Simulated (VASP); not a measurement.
# CdPd (P4/mmm) in VASP: notebook

CdPd is run at these levels: PBEsol; tasks: vibrations by perturbation theory.

Program: VASP 6.6.1. These are calculated values, not measurements. Logs are shortened: lines on timing, memory, paths and dates and some standing lists are left out, and cuts for length are marked.

## 1. The cell of the first run

It takes space group P4/mmm (No. 123, tetragonal). Conventional cell: a = 2.980 Å, b = 2.980 Å, c = 3.634 Å, α = 90.00°, β = 90.00°, γ = 90.00°. Cd (site symmetry 4/mmm) has 8 Pd at 2.78 Å and 6 Cd at 2.98 to 3.63 Å within 3.7 Å. Within 3.7 Å of Pd (site symmetry 4/mmm) lie 8 Cd at 2.78 Å and 6 Pd at 2.98 to 3.63 Å.

## 2. Vibrations by perturbation theory, PBEsol (16.14 Å³/atom)

INCAR

```
SYSTEM = CdPd
  PREC = Accurate
  ENCUT = 520
  EDIFF = 1E-8
  ISMEAR = -1
  SIGMA = 0.05
  LREAL = .False.
  LASPH = .True.
  NELM = 100
  ALGO = Normal
  ISIF = 2
  LWAVE = .False.
  LCHARG = .False.
  GGA = PS
  NBANDS = 18
  IBRION = 8
  NSW = 1
```

KPOINTS

```
Automatic mesh
0
Gamma
  12 12 10
  0 0 0
```

POSCAR

```
CdPd
1.0
    2.9803890012      0.0000000000      0.0000000000
    0.0000000000      2.9803890012      0.0000000000
    0.0000000000      0.0000000000      3.6338403612
Cd Pd
1 1
Direct
    0.0000000000      0.0000000000      0.0000000000
    0.5000000000      0.5000000000      0.5000000000
```

Potentials or basis: VASP PAW PBE potentials, release 64 (Cd, Pd).

Launch:

```bash
$ cat potpaw_PBE.64/Cd/POTCAR potpaw_PBE.64/Pd/POTCAR > POTCAR
$ mpirun -np 1 vasp_std > vasp.out
```

OUTCAR:

```text
SYSTEM = CdPd
   PREC = Accurate
   ENCUT = 520
   EDIFF = 1E-8
   ISMEAR = -1
   LREAL = .False.
   LASPH = .True.
   NELM = 100
   ISIF = 2
   GGA = PS
   IBRION = 8
   NSW = 1

 ion  position               nearest neighbor table
   1  0.000  0.000  0.000-   2 2.78   2 2.78   2 2.78   2 2.78   2 2.78   2 2.78   2 2.78   2 2.78

   2  0.500  0.500  0.500-   1 2.78   1 2.78   1 2.78   1 2.78   1 2.78   1 2.78   1 2.78   1 2.78

  LATTYP: Found a simple tetragonal cell.
 ALAT       =     2.9803890012
 C/A-ratio  =     1.2192503595

  Lattice vectors:

 A1 = (   2.9803890012,   0.0000000000,   0.0000000000)
 A2 = (   0.0000000000,   2.9803890012,   0.0000000000)
 A3 = (   0.0000000000,   0.0000000000,   3.6338403612)

Analysis of symmetry for initial positions (statically):
=====================================================================
 Subroutine PRICEL returns:
 Original cell was already a primitive cell.

 Routine SETGRP: Setting up the symmetry group for a
 simple tetragonal supercell.

 Subroutine GETGRP returns: Found 16 space group operations
 (whereof 16 operations were pure point group operations)
 out of a pool of 16 trial point group operations.

The static configuration has the point symmetry D_4h.

Analysis of symmetry for dynamics (positions and initial velocities):
=====================================================================
 Subroutine PRICEL returns:
 Original cell was already a primitive cell.

 Routine SETGRP: Setting up the symmetry group for a
 simple tetragonal supercell.

 Subroutine GETGRP returns: Found 16 space group operations
 (whereof 16 operations were pure point group operations)
 out of a pool of 16 trial point group operations.

The dynamic configuration has the point symmetry D_4h.

 Subroutine INISYM returns: Found 16 space group operations
 (whereof 16 operations are pure point group operations),
 and found     1 'primitive' translations

----------------------------------------------------------------------------------------

                                     Primitive cell

  volume of cell :      32.2784

  direct lattice vectors                    reciprocal lattice vectors
     2.980389001  0.000000000  0.000000000     0.335526671  0.000000000  0.000000000
     0.000000000  2.980389001  0.000000000     0.000000000  0.335526671  0.000000000
     0.000000000  0.000000000  3.633840361     0.000000000  0.000000000  0.275190955

  length of vectors
     2.980389001  2.980389001  3.633840361     0.335526671  0.335526671  0.275190955

  position of ions in fractional coordinates (direct lattice)
     0.000000000  0.000000000  0.000000000
     0.500000000  0.500000000  0.500000000

  ion indices of the primitive-cell ions
   primitive index   ion index
                 1           1
                 2           2

----------------------------------------------------------------------------------------

 KPOINTS: Automatic mesh

Automatic generation of k-mesh.
 Grid dimensions read from file:
 generate k-points for:   12   12   10

 Generating k-lattice:

  Cartesian coordinates                     Fractional coordinates (reciprocal lattice)
     0.027960556  0.000000000  0.000000000     0.083333333  0.000000000  0.000000000
     0.000000000  0.027960556  0.000000000     0.000000000  0.083333333  0.000000000
     0.000000000  0.000000000  0.027519096     0.000000000  0.000000000  0.100000000

  Length of vectors
     0.027960556  0.027960556  0.027519096

  Shift w.r.t. Gamma in fractional coordinates (k-lattice)
     0.000000000  0.000000000  0.000000000

[... 68 lines left out ...]
   IMIX   =      4    mixing-type and parameters
     AMIX     =   0.40;   BMIX     =  1.00
     AMIX_MAG =   1.60;   BMIX_MAG =  1.00
  volume/ion in A,a.u.               =      16.14       108.91
  Fermi-wavevector in a.u.,A,eV,Ry     =   1.440716  2.722559 28.241117  2.075664
  Thomas-Fermi vector in A             =   2.559429
   LORBIT       =      0    0 simple, 1 ext, 2 COOP (PROOUT), +10 PAW based schemes
   GGA     = PS    functional components
   LHFCALC =     F    Hartree Fock is set to
   AEXX    =    0.0000 exact exchange contribution
   IVDW    =     0    specifies the selected vdW correction
   LEPSILON=     F    determine dielectric tensor
   LRPA    =     F    only Hartree local field effects (RPA)
 non-spin polarized calculation
  energy-cutoff  :      520.00
  volume of cell :       32.28
 maximum number of plane-waves:       910
 NGX is ok and might be reduce to    24
   NGX = 11   NGY = 11   NGZ = 13

--------------------------------------- Ionic step        1  -------------------------------------------

 number of electron      22.0000008 magnetization

 Free energy of the ion-electron system (eV)
  ---------------------------------------------------
  ext. energy  EPLUGINS =         0.00000000
  ---------------------------------------------------
  free energy    TOTEN  =        -7.98227332 eV

  energy without entropy =       -7.97956377  energy(sigma->0) =       -7.98091855

 E-fermi :   6.6340     XC(G=0): -12.8194

 val. band max:        6.6331598806   @ k =   0.5000   0.0833   0.3000
 cond. band min:       6.6832072234   @ k =   0.3333   0.0833   0.4000
 fundamental gap:      0.0500473427
 Fermi energy:         6.6340279419

 k-point     1 :       0.0000    0.0000    0.0000
  band No.  band energies     occupation
      1      -2.9441      2.00000
      2      -2.7978      2.00000
      3      -2.2815      2.00000
      4      -1.7905      2.00000
      5      -1.7905      2.00000
      6      -1.5028      2.00000
[... 481 lines left out ...]
      5      -1.4217      2.00000
      6       2.1655      2.00000
[... 10 lines left out ...]
     17      18.9016      0.00000
     18      19.3647      0.00000

 [... further k-points ...]
[... 5 lines left out ...]
  --------------------------------------------------------------------------------------
  -------------------------------------------------------------------------------------
  Total        0.7820006      0.7820006      0.8313056      0.0000000     -0.0000000      0.0000000
  in kB       38.8155635     38.8155635     41.2628806      0.0000000     -0.0000000      0.0000000
  external PRESSURE =      39.6313358 kB  Pullay stress =       0.0000000 kB

 VOLUME and BASIS-vectors are now :
 -----------------------------------------------------------------------------
  energy-cutoff  :      520.00
  volume of cell :       32.28
      direct lattice vectors                 reciprocal lattice vectors
     2.980389001  0.000000000  0.000000000     0.335526671  0.000000000  0.000000000
     0.000000000  2.980389001  0.000000000     0.000000000  0.335526671  0.000000000
     0.000000000  0.000000000  3.633840361     0.000000000  0.000000000  0.275190955

 POSITION                                       TOTAL-FORCE (eV/Angst)
 -----------------------------------------------------------------------------------
      0.00000      0.00000      0.00000         0.000000      0.000000      0.000000
      1.49019      1.49019      1.81692         0.000000      0.000000      0.000000
 -----------------------------------------------------------------------------------
    total drift:                                0.000000      0.000000     -0.000000

  FREE ENERGIE OF THE ION-ELECTRON SYSTEM (eV)
  ---------------------------------------------------
  free  energy   TOTEN  =        -7.9822733243 eV

  energy  without entropy=       -7.9795637738  energy(sigma->0) =       -7.98091855

[... ionic steps 2 to 3 ...]

--------------------------------------- Ionic step        4  -------------------------------------------

------------------------ aborting loop because EDIFF is reached ----------------------------------------
[... 11 lines left out ...]
[... ionic steps 8 to 8 ...]

--------------------------------------- Ionic step        9  -------------------------------------------

 Free energy of the ion-electron system (eV)
  ---------------------------------------------------
  ---------------------------------------------------
  free energy    TOTEN  =        -0.26263597 eV

  energy without entropy =       -0.26263597

------------------------ aborting loop because EDIFF is reached ----------------------------------------

 INTERNAL STRAIN TENSOR  FOR ION    2  DIRECTION 3   (eV/Angst):
 -----------------------------------------------------------------------------
     0.00004  0.00000  0.00000
     0.00000  0.00004  0.00000
     0.00000  0.00000  0.01604

 INTERNAL STRAIN TENSOR FOR ION    2 for displacements in x,y,z  (eV/Angst):
          X           Y           Z          XY          YZ          ZX
  --------------------------------------------------------------------------------
  x     0.00000     0.00000     0.00000     0.00000     0.00000     0.00000
  y     0.00000     0.00000     0.00000     0.00000     0.00000     0.00000
  z     0.00000     0.00000     0.00000     0.00000     0.00000     0.00000

 SECOND DERIVATIVES (NOT SYMMETRIZED)
 ------------------------------------
               1X          1Y          1Z          2X          2Y          2Z
  1X    -5.174602    0.000000    0.000000    5.174602    0.000000    0.000000
  1Y     0.000000   -5.174602    0.000000    0.000000    5.174602    0.000000
  1Z     0.000000    0.000000   -8.043742    0.000000    0.000000    8.043742
  2X     5.155665    0.000000    0.000000   -5.155665    0.000000    0.000000
  2Y     0.000000    5.155665    0.000000    0.000000   -5.155665    0.000000
  2Z    -0.000000    0.000000    8.040494    0.000000   -0.000000   -8.040494

 Eigenvectors and eigenvalues of the dynamical matrix
 ----------------------------------------------------

   1 f  =    5.996159 THz    37.674978 2PiTHz  200.010333 cm-1    24.798110 meV
             X         Y         Z           dx          dy          dz
      0.000000  0.000000  0.000000     0.000000   -0.000000   -0.697433
      1.490195  1.490195  1.816920    -0.000000    0.000000    0.716650
[... 21 lines left out ...]
   6 f/i=    0.004403 THz     0.027665 2PiTHz    0.146871 cm-1     0.018210 meV
             X         Y         Z           dx          dy          dz
      0.000000  0.000000  0.000000    -0.000000   -0.716081    0.000000
      1.490195  1.490195  1.816920    -0.000000   -0.698017    0.000000

--------------------------------------------------------------------------------------------------------

 ELASTIC MODULI CONTR FROM IONIC RELAXATION (kBar)
 Direction    XX          YY          ZZ          XY          YZ          ZX
 --------------------------------------------------------------------------------
 XX           0.0000      0.0000      0.0000      0.0000      0.0000      0.0000
 YY           0.0000      0.0000      0.0000      0.0000      0.0000      0.0000
 ZZ           0.0000      0.0000      0.0000      0.0000      0.0000      0.0000
 XY           0.0000      0.0000      0.0000      0.0000      0.0000      0.0000
 YZ           0.0000      0.0000      0.0000      0.0000      0.0000      0.0000
 ZX           0.0000      0.0000      0.0000      0.0000      0.0000      0.0000
 --------------------------------------------------------------------------------
```

Run time: 11 min. Hardware: 1 thread of Intel Xeon 8259CL, shared host; peak memory 0.64 GiB.

Results:

| Quantity | Value |
| --- | --- |
| Highest phonon frequency at Γ | 200 cm⁻¹ |

Phonon frequencies in cm⁻¹ (negative: imaginary):
```tsv
q point	frequencies
(0.000, 0.000, 0.000)	0 0 0 160 160 200
```

Caveat: the cell stands under pressure or tension, which shifts response properties; the PAW data sets were made with another functional, which shifts forces and pressure a little.

## 3. Vibrations by perturbation theory, PBEsol

This run uses another cell than the first one, of 16.47 Å³/atom.

INCAR

```
ALGO = Normal
EDIFF = 1E-8
ENCUT = 520
GGA = PS
IBRION = 8
ISIF = 2
ISMEAR = -1
LASPH = True
LCHARG = True
LREAL = False
LWAVE = False
NBANDS = 18
NELM = 60
NSW = 1
PREC = Accurate
SIGMA = 0.05
```

KPOINTS

```
k-points
0
Gamma
  12 12 10
```

POSCAR

```
CdPd
1.0
    3.0005273756      0.0000000000      0.0000000000
    0.0000000000      3.0005273756      0.0000000000
    0.0000000000      0.0000000000      3.6583940814
Cd Pd
1 1
Direct
    0.0000000000      0.0000000000      0.0000000000
    0.5000000000      0.5000000000      0.5000000000
```

Potentials or basis: VASP PAW PBE potentials, release 64 (Cd, Pd).

Launch:

```bash
$ cat potpaw_PBE.64/Cd/POTCAR potpaw_PBE.64/Pd/POTCAR > POTCAR
$ mpirun -np 1 vasp_std > vasp.out
```

OUTCAR:

```text
EDIFF = 1E-8
   ENCUT = 520
   GGA = PS
   IBRION = 8
   ISIF = 2
   ISMEAR = -1
   LASPH = True
   LREAL = False
   NELM = 60
   NSW = 1
   PREC = Accurate

 ion  position               nearest neighbor table
   1  0.000  0.000  0.000-   2 2.80   2 2.80   2 2.80   2 2.80   2 2.80   2 2.80   2 2.80   2 2.80

   2  0.500  0.500  0.500-   1 2.80   1 2.80   1 2.80   1 2.80   1 2.80   1 2.80   1 2.80   1 2.80

  LATTYP: Found a simple tetragonal cell.
 ALAT       =     3.0005273756
 C/A-ratio  =     1.2192503595

  Lattice vectors:

 A1 = (   3.0005273756,   0.0000000000,   0.0000000000)
 A2 = (   0.0000000000,   3.0005273756,   0.0000000000)
 A3 = (   0.0000000000,   0.0000000000,   3.6583940814)

Analysis of symmetry for initial positions (statically):
=====================================================================
 Subroutine PRICEL returns:
 Original cell was already a primitive cell.

 Routine SETGRP: Setting up the symmetry group for a
 simple tetragonal supercell.
[... 742 lines left out ...]

 INTERNAL STRAIN TENSOR  FOR ION    2  DIRECTION 3   (eV/Angst):
 -----------------------------------------------------------------------------
     0.00002  0.00000  0.00000
     0.00000  0.00002 -0.00000
     0.00000  0.00000  0.01745

 INTERNAL STRAIN TENSOR FOR ION    2 for displacements in x,y,z  (eV/Angst):
          X           Y           Z          XY          YZ          ZX
  --------------------------------------------------------------------------------
  x     0.00000     0.00000     0.00000     0.00000     0.00000     0.00000
  y     0.00000     0.00000     0.00000     0.00000     0.00000     0.00000
  z     0.00000     0.00000     0.00000     0.00000     0.00000     0.00000

 SECOND DERIVATIVES (NOT SYMMETRIZED)
 ------------------------------------
               1X          1Y          1Z          2X          2Y          2Z
  1X    -4.708559    0.000000    0.000000    4.708559    0.000000    0.000000
  1Y     0.000000   -4.708559    0.000000    0.000000    4.708559    0.000000
  1Z     0.000000    0.000000   -7.267169    0.000000   -0.000000    7.267169
  2X     4.679819    0.000000    0.000000   -4.679819    0.000000    0.000000
  2Y     0.000000    4.679819    0.000000    0.000000   -4.679819    0.000000
  2Z     0.000000   -0.000000    7.264181    0.000000    0.000000   -7.264181

 Eigenvectors and eigenvalues of the dynamical matrix
 ----------------------------------------------------

   1 f  =    5.699357 THz    35.810118 2PiTHz  190.110093 cm-1    23.570637 meV
             X         Y         Z           dx          dy          dz
      0.000000  0.000000  0.000000    -0.000000   -0.000000   -0.697434
      1.500264  1.500264  1.829197     0.000000    0.000000    0.716649
[... 21 lines left out ...]
   6 f/i=    0.007009 THz     0.044041 2PiTHz    0.233809 cm-1     0.028989 meV
             X         Y         Z           dx          dy          dz
      0.000000  0.000000  0.000000     0.197758    0.687787    0.000000
      1.500264  1.500264  1.829197     0.193006    0.671260    0.000000

--------------------------------------------------------------------------------------------------------

 ELASTIC MODULI CONTR FROM IONIC RELAXATION (kBar)
 Direction    XX          YY          ZZ          XY          YZ          ZX
 --------------------------------------------------------------------------------
 XX           0.0000      0.0000      0.0000      0.0000      0.0000      0.0000
 YY           0.0000      0.0000      0.0000      0.0000      0.0000      0.0000
 ZZ           0.0000      0.0000      0.0000      0.0000      0.0000      0.0000
 XY           0.0000      0.0000      0.0000      0.0000      0.0000      0.0000
 YZ           0.0000      0.0000      0.0000      0.0000      0.0000      0.0000
 ZX           0.0000      0.0000      0.0000      0.0000      0.0000      0.0000
 --------------------------------------------------------------------------------
```

Wall time 12 min (1 thread of Intel Xeon 8259CL, shared host); peak memory 0.64 GiB.

Results:

- Highest phonon frequency at Γ: 190 cm⁻¹

Phonon frequencies in cm⁻¹ (negative: imaginary):
| q point | frequencies |
| --- | --- |
| (0.000, 0.000, 0.000) | 0 0 0 153 153 190 |

Caveat: the PAW data sets were made with another functional, which shifts forces and pressure a little.

(Part 1 of 2 ends here.)
